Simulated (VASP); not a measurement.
Q: What does PBE GGA, VASP's PBE PAW potentials (set 64) (VASP) give for HgS (zinc blende)?

A: 
| Item | Value |
|---|---|
| space group | F-43m (216) |
| cell | a = b = c = 5.9996 Å, α = β = γ = 90.00° |
| volume per atom | 26.99 Å³/atom |
| band gap (over mesh and band path) | none (metal, semimetal or under 0.01 eV) |
| band gap with spin-orbit coupling | 0.07 eV |
| density | 7.16 g/cm³ |
Measured: a 5.841 Å at 295 K (computed value off by +2.7 %), as given by Cardona et al., (2009), arXiv:0908.2634. The calculation is for a static lattice, while the measured a holds thermal and zero-point effects, which are part of the difference. Unless said otherwise, spin-orbit coupling is left out, though it shifts the bands of the heavy elements here.

The compound is HgS in the zinc blende structure, metacinnabar; cinnabar is the stable form. It was relaxed first, which changed the volume by +8 %. Symmetry was kept, so distortions that lower it aren't found.
